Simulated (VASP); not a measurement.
# ScIn3 (Pm-3m) in VASP: further runs

Runs on ScIn3. Level: r2SCAN. Tasks: single point.

Everything below comes from runs of VASP 6.6.1. Logs are shortened: lines on timing, memory, paths and dates and some standing lists are left out, and cuts for length are marked.

### Step 1. The cell of the first run

It takes space group Pm-3m (No. 221, cubic). The conventional cell has a = 4.460 Å, b = 4.460 Å, c = 4.460 Å, α = 90.00°, β = 90.00°, γ = 90.00°. Within 4.1 Å of Sc (site symmetry m-3m) lie 12 In at 3.15 Å. In (site symmetry 4/mmm) has 4 Sc at 3.15 Å and 8 In at 3.15 Å within 4.1 Å.

### Step 2. Single point, r2SCAN

POSCAR reads:

```
ScIn3
1.0
    4.4600000000      0.0000000000      0.0000000000
    0.0000000000      4.4600000000      0.0000000000
    0.0000000000      0.0000000000      4.4600000000
Sc In
1 3
Direct
    0.0000000000      0.0000000000      0.0000000000
    0.0000000000      0.5000000000      0.5000000000
    0.5000000000      0.0000000000      0.5000000000
    0.5000000000      0.5000000000      0.0000000000
```

INCAR.step1 reads:

```
SYSTEM = ScIn3
PREC = Accurate
ENCUT = 520
ISMEAR = 0
SIGMA = 0.1
LREAL = .FALSE.
LASPH = .TRUE.
NELM = 80
NBANDS = 33
GGA = PE
ALGO = Normal
EDIFF = 1E-4
LWAVE = .TRUE.
LCHARG = .FALSE.
```

INCAR.step2 reads:

```
SYSTEM = ScIn3
PREC = Accurate
ENCUT = 520
EDIFF = 1E-7
ISMEAR = 0
SIGMA = 0.1
LREAL = .FALSE.
LASPH = .TRUE.
NELM = 80
ALGO = Normal
ISIF = 2
LWAVE = .FALSE.
LCHARG = .TRUE.
METAGGA = R2SCAN
LMIXTAU = .TRUE.
LELF = .TRUE.
LVHAR = .TRUE.
NBANDS = 33
ISTART = 1
```

KPOINTS reads:

```
Automatic mesh
0
G
  8 8 8
  0 0 0
```

Potentials or basis: VASP PAW PBE potentials, release 64 (Sc_sv, In_d).

The run is started by

```
$ cat potpaw_PBE.64/Sc_sv/POTCAR potpaw_PBE.64/In_d/POTCAR > POTCAR
$ cp INCAR.step1 INCAR
$ mpirun -np 1 vasp_std > vasp.out
$ cp INCAR.step2 INCAR
$ mpirun -np 1 vasp_std > vasp.out
```

OUTCAR:

```text
SYSTEM = ScIn3
   PREC = Accurate
   ENCUT = 520
   EDIFF = 1E-7
   ISMEAR = 0
   LREAL = .FALSE.
   LASPH = .TRUE.
   NELM = 80
   ISIF = 2
   METAGGA = R2SCAN
   ISTART = 1

 ion  position               nearest neighbor table
   1  0.000  0.000  0.000-   2 3.15   3 3.15   4 3.15   2 3.15   3 3.15   2 3.15   4 3.15   2 3.15
                             3 3.15   4 3.15   3 3.15   4 3.15
   2  0.000  0.500  0.500-   1 3.15   3 3.15   4 3.15   1 3.15   4 3.15   1 3.15   3 3.15   1 3.15
                             3 3.15   4 3.15   4 3.15   3 3.15
   3  0.500  0.000  0.500-   1 3.15   2 3.15   4 3.15   1 3.15   4 3.15   2 3.15   4 3.15   4 3.15
                             1 3.15   2 3.15   1 3.15   2 3.15
   4  0.500  0.500  0.000-   1 3.15   2 3.15   3 3.15   2 3.15   3 3.15   1 3.15   3 3.15   3 3.15
                             1 3.15   2 3.15   2 3.15   1 3.15

  LATTYP: Found a simple cubic cell.
 ALAT       =     4.4600000000

  Lattice vectors:

 A1 = (   4.4600000000,   0.0000000000,   0.0000000000)
 A2 = (   0.0000000000,   4.4600000000,   0.0000000000)
 A3 = (   0.0000000000,   0.0000000000,   4.4600000000)

Analysis of symmetry for initial positions (statically):
=====================================================================
 Subroutine PRICEL returns:
 Original cell was already a primitive cell.

 Routine SETGRP: Setting up the symmetry group for a
 simple cubic supercell.

 Subroutine GETGRP returns: Found 48 space group operations
 (whereof 48 operations were pure point group operations)
 out of a pool of 48 trial point group operations.

The static configuration has the point symmetry O_h .

Analysis of symmetry for dynamics (positions and initial velocities):
=====================================================================
 Subroutine PRICEL returns:
 Original cell was already a primitive cell.

 Routine SETGRP: Setting up the symmetry group for a
 simple cubic supercell.

 Subroutine GETGRP returns: Found 48 space group operations
 (whereof 48 operations were pure point group operations)
 out of a pool of 48 trial point group operations.

The dynamic configuration has the point symmetry O_h .

 Subroutine INISYM returns: Found 48 space group operations
 (whereof 48 operations are pure point group operations),
 and found     1 'primitive' translations

----------------------------------------------------------------------------------------

                                     Primitive cell

  volume of cell :      88.7165

  direct lattice vectors                    reciprocal lattice vectors
     4.460000000  0.000000000  0.000000000     0.224215247  0.000000000  0.000000000
     0.000000000  4.460000000  0.000000000     0.000000000  0.224215247  0.000000000
     0.000000000  0.000000000  4.460000000     0.000000000  0.000000000  0.224215247

  length of vectors
     4.460000000  4.460000000  4.460000000     0.224215247  0.224215247  0.224215247

  position of ions in fractional coordinates (direct lattice)
     0.000000000  0.000000000  0.000000000
     0.000000000  0.500000000  0.500000000
     0.500000000  0.000000000  0.500000000
     0.500000000  0.500000000  0.000000000

  ion indices of the primitive-cell ions
   primitive index   ion index
                 1           1
                 2           2
                 3           3
                 4           4

----------------------------------------------------------------------------------------

 KPOINTS: Automatic mesh

Automatic generation of k-mesh.
 Grid dimensions read from file:
 generate k-points for:    8    8    8

 Generating k-lattice:

  Cartesian coordinates                     Fractional coordinates (reciprocal lattice)
     0.028026906  0.000000000  0.000000000     0.125000000  0.000000000  0.000000000
     0.000000000  0.028026906  0.000000000     0.000000000  0.125000000  0.000000000
     0.000000000  0.000000000  0.028026906     0.000000000  0.000000000  0.125000000

  Length of vectors
     0.028026906  0.028026906  0.028026906

  Shift w.r.t. Gamma in fractional coordinates (k-lattice)
     0.000000000  0.000000000  0.000000000

 Subroutine IBZKPT returns following result:
 ===========================================

 Found     35 irreducible k-points:

 Following reciprocal coordinates:
            Coordinates               Weight
  0.000000  0.000000  0.000000      1.000000
  0.125000  0.000000  0.000000      6.000000
  0.250000  0.000000  0.000000      6.000000
  0.375000  0.000000  0.000000      6.000000
  0.500000  0.000000  0.000000      3.000000
  0.125000  0.125000  0.000000     12.000000
[... 16 lines left out ...]
  0.375000  0.375000  0.125000     24.000000
  0.500000  0.375000  0.125000     24.000000
 [... further k-points ...]
   k-points           NKPTS =     35   k-points in BZ     NKDIM =     35   number of bands    NBANDS=     33
   number of dos      NEDOS =    301   number of ions     NIONS =      4
   total plane-waves  NPLWV =  46656
   dimension x,y,z NGX =    36 NGY =   36 NGZ =   36
   dimension x,y,z NGXF=    72 NGYF=   72 NGZF=   72
   ions per type =               1   3
   NGX,Y,Z   is equivalent  to a cutoff of  13.42, 13.42, 13.42 a.u.
   NGXF,Y,Z  is equivalent  to a cutoff of  26.84, 26.84, 26.84 a.u.
 SYSTEM =  ScIn3
   PREC   = accura    normal or accurate (medium, high low for compatibility)
   ISTART =      1    job   : 0-new  1-cont  2-samecut
   ICHARG =      0    charge: 1-file 2-atom 10-const
   ISPIN  =      1    spin polarized calculation?
   LNONCOLLINEAR =      F non collinear calculations
   LSORBIT =      F    spin-orbit coupling
   LASPH  =      T    aspherical Exc in radial PAW
   ENCUT  =  520.0 eV  38.22 Ry    6.18 a.u.   8.29  8.29  8.29*2*pi/ulx,y,z
   NELM   =     80;   NELMIN=  2; NELMDL=  0     # of ELM steps
   EDIFF  = 0.1E-06   stopping-criterion for ELM
   LREAL  =      F    real-space projection
   EDIFFG = 0.1E-05   stopping-criterion for IOM
   NSW    =      0    number of steps for IOM
   IBRION =     -1    ionic relax: 0-MD 1-quasi-New 2-CG
   NFREE  =      0    steps in history (QN), initial steepest desc. (CG)
   ISIF   =      2    stress and relaxation
   ISYM   =      2    0-nonsym 1-usesym 2-fastsym
   POTIM  = 0.5000    time-step for ionic-motion
   TEBEG  =    0.0;   TEEND  =   0.0 temperature during run
   PSTRESS=    0.0 pullay stress
   NELECT =      50.0000    total number of electrons
   NUPDOWN=      -1.0000    fix difference up-down
   EMIN   =  10.00;   EMAX   =-10.00  energy-range for DOS
   EFERMI =   0.00;   METHOD = LEGACY
   ISMEAR =     0;   SIGMA  =   0.10  broadening in eV -4-tet -1-fermi 0-gaus
   EFERMI_NEDOS =   21; number of points for ismear=-14 and -15
   IALGO  =     38    algorithm
   IMIX   =      4    mixing-type and parameters
     AMIX     =   0.40;   BMIX     =  1.00
     AMIX_MAG =   1.60;   BMIX_MAG =  1.00
  volume/ion in A,a.u.               =      22.18       149.67
  Fermi-wavevector in a.u.,A,eV,Ry     =   1.352270  2.555419 24.880066  1.828633
  Thomas-Fermi vector in A             =   2.479622
   LORBIT       =      0    0 simple, 1 ext, 2 COOP (PROOUT), +10 PAW based schemes
   METAGGA = R2SCAN    functional components
   LHFCALC =     F    Hartree Fock is set to
   AEXX    =    0.0000 exact exchange contribution
   IVDW    =     0    specifies the selected vdW correction
   LEPSILON=     F    determine dielectric tensor
   LRPA    =     F    only Hartree local field effects (RPA)
 non-spin polarized calculation
 Gauss-broadening in eV      SIGMA  =   0.10
  energy-cutoff  :      520.00
  volume of cell :       88.72
 maximum number of plane-waves:      2440
 NGX is ok and might be reduce to    36
   NGX = 17   NGY = 17   NGZ = 17

 number of electron      50.0000012 magnetization

 Free energy of the ion-electron system (eV)
  ---------------------------------------------------
  ext. energy  EPLUGINS =         0.00000000
  ---------------------------------------------------
  free energy    TOTEN  =       -80.69552239 eV

  energy without entropy =      -80.68893175  energy(sigma->0) =      -80.69222707

 E-fermi :   8.4379     XC(G=0): -11.7805

 val. band max:        8.4207854212   @ k =   0.5000   0.2500   0.0000
 cond. band min:       8.4445266080   @ k =   0.3750   0.0000   0.0000
 fundamental gap:      0.0237411868
 Fermi energy:         8.4378957294

 k-point     1 :       0.0000    0.0000    0.0000
  band No.  band energies     occupation
      1     -43.6915      2.00000
      2     -21.3773      2.00000
      3     -21.3773      2.00000
      4     -21.3773      2.00000
      5      -7.3156      2.00000
      6      -7.3007      2.00000
[... 25 lines left out ...]
     32      13.0665      0.00000
     33      13.0665      0.00000

 k-point     2 :       0.1250    0.0000    0.0000
  band No.  band energies     occupation
      1     -43.6915      2.00000
      2     -21.3791      2.00000
      3     -21.3774      2.00000
      4     -21.3774      2.00000
      5      -7.2946      2.00000
      6      -7.2940      2.00000
[... 25 lines left out ...]
     32      13.1351      0.00000
     33      13.1351      0.00000

 k-point     3 :       0.2500    0.0000    0.0000
  band No.  band energies     occupation
      1     -43.6914      2.00000
      2     -21.3833      2.00000
      3     -21.3776      2.00000
      4     -21.3776      2.00000
      5      -7.2791      2.00000
      6      -7.2354      2.00000
[... 25 lines left out ...]
     32      12.7610      0.00000
     33      13.2327      0.00000

 k-point     4 :       0.3750    0.0000    0.0000
  band No.  band energies     occupation
      1     -43.6912      2.00000
      2     -21.3875      2.00000
      3     -21.3777      2.00000
      4     -21.3777      2.00000
      5      -7.2624      2.00000
      6      -7.1618      2.00000
[... 25 lines left out ...]
     32      12.0099      0.00000
     33      12.3709      0.00000

 k-point     5 :       0.5000    0.0000    0.0000
  band No.  band energies     occupation
      1     -43.6912      2.00000
      2     -21.3893      2.00000
      3     -21.3777      2.00000
      4     -21.3777      2.00000
      5      -7.2550      2.00000
      6      -7.1232      2.00000
[... 604 lines left out ...]
 k-point    22 :       0.5000    0.2500    0.1250
  band No.  band energies     occupation
      1     -43.6910      2.00000
      2     -21.3880      2.00000
      3     -21.3824      2.00000
      4     -21.3790      2.00000
      5      -7.1741      2.00000
      6      -7.0748      2.00000
[... 25 lines left out ...]
     32      13.1105      0.00000
     33      13.6148      0.00000

 k-point    23 :       0.3750    0.3750    0.1250
  band No.  band energies     occupation
      1     -43.6909      2.00000
      2     -21.3861      2.00000
      3     -21.3856      2.00000
      4     -21.3790      2.00000
      5      -7.1478      2.00000
      6      -7.0937      2.00000
[... 25 lines left out ...]
     32      12.1897      0.00000
     33      14.1652      0.00000

 k-point    24 :       0.5000    0.3750    0.1250
  band No.  band energies     occupation
      1     -43.6909      2.00000
      2     -21.3872      2.00000
      3     -21.3856      2.00000
      4     -21.3790      2.00000
      5      -7.1146      2.00000
      6      -7.0798      2.00000
[... 25 lines left out ...]
     32      12.9897      0.00000
     33      13.1537      0.00000

 [... further k-points ...]

------------------------ aborting loop because EDIFF is reached ----------------------------------------

  FORCE on cell =-STRESS in cart. coord.  units (eV):
  Direction    XX          YY          ZZ          XY          YZ          ZX
  --------------------------------------------------------------------------------------
  -------------------------------------------------------------------------------------
  Total        0.9189451      0.9189451      0.9189451      0.0000000     -0.0000000      0.0000000
  in kB       16.5956991     16.5956991     16.5956991      0.0000000     -0.0000000      0.0000000
  external PRESSURE =      16.5956991 kB  Pullay stress =       0.0000000 kB

 VOLUME and BASIS-vectors are now :
 -----------------------------------------------------------------------------
  energy-cutoff  :      520.00
  volume of cell :       88.72
      direct lattice vectors                 reciprocal lattice vectors
     4.460000000  0.000000000  0.000000000     0.224215247  0.000000000  0.000000000
     0.000000000  4.460000000  0.000000000     0.000000000  0.224215247  0.000000000
     0.000000000  0.000000000  4.460000000     0.000000000  0.000000000  0.224215247

 POSITION                                       TOTAL-FORCE (eV/Angst)
 -----------------------------------------------------------------------------------
      0.00000      0.00000      0.00000         0.000000      0.000000      0.000000
      0.00000      2.23000      2.23000         0.000000      0.000000      0.000000
      2.23000      0.00000      2.23000         0.000000      0.000000      0.000000
      2.23000      2.23000      0.00000         0.000000      0.000000      0.000000
 -----------------------------------------------------------------------------------
    total drift:                                0.000000      0.000000      0.000000

  FREE ENERGIE OF THE ION-ELECTRON SYSTEM (eV)
  ---------------------------------------------------
  free  energy   TOTEN  =       -80.6955223881 eV

  energy  without entropy=      -80.6889317539  energy(sigma->0) =      -80.69222707
```

Run time: 11 min. Hardware: 1 thread of Intel Xeon 8259CL, shared host; peak memory 0.27 GiB.

What came out:

| Property | Result |
| --- | --- |
| Free energy | -80.6955 eV |
| Pressure | 1.7 GPa |
| Band gap on the k mesh | zero (bands 25 and 26 overlap by 3.60 eV) |

Caveat: the PAW data sets were made with another functional, which shifts forces and pressure a little; spin-orbit coupling is left out, which moves the levels of the heavy elements.

### Step 3. Single point, r2SCAN

POSCAR is that of step 2.

INCAR.step1 reads:

```
  PREC = Accurate
  ENCUT = 520
  ISMEAR = 0
  SIGMA = 0.1
  LREAL = F
  LASPH = T
  NELM = 60
  NBANDS = 33
  GGA = PE
  ALGO = Normal
  EDIFF = 1E-4
  LWAVE = T
  LCHARG = F
```

INCAR.step2 reads:

```
  PREC = Accurate
  ENCUT = 520
  EDIFF = 1E-7
  ISMEAR = 0
  SIGMA = 0.1
  LREAL = F
  LASPH = T
  NELM = 60
  ALGO = Normal
  ISIF = 2
  LWAVE = F
  LCHARG = F
  METAGGA = R2SCAN
  LMIXTAU = T
  NBANDS = 33
  ISTART = 1
```

KPOINTS reads:

```
Automatic mesh
0
Gamma
  8 8 8
  0.5 0.5 0.5
```

Potentials or basis: VASP PAW PBE potentials, release 64 (Sc_sv, In_d).

The run is started by

```
$ cat potpaw_PBE.64/Sc_sv/POTCAR potpaw_PBE.64/In_d/POTCAR > POTCAR
$ cp INCAR.step1 INCAR
$ mpirun -np 1 vasp_std > vasp.out
$ cp INCAR.step2 INCAR
$ mpirun -np 1 vasp_std > vasp.out
```

Run time: 7 min. Hardware: 1 thread of Intel Xeon 8259CL, shared host; peak memory 0.24 GiB.

Results (log left out):

```yaml
Free_energy: -80.6799 eV
Pressure: 1.6 GPa
Band_gap_on_the_k_mesh: zero (bands 25 and 26 overlap by 3.36 eV)
```

Levels at points of the mesh, in eV from the Fermi level:
```tsv
k point	band 22	band 23	band 24	band 25	band 26	band 27	band 28	band 29
(0.06, 0.06, 0.06)	-3.35	-2.46	-1.42	-1.42	1.31	1.31	1.54	2.92
```

Caveat: the PAW data sets were made with another functional, which shifts forces and pressure a little; spin-orbit coupling is left out, which moves the levels of the heavy elements.

(Continued in part 2 of 2.)
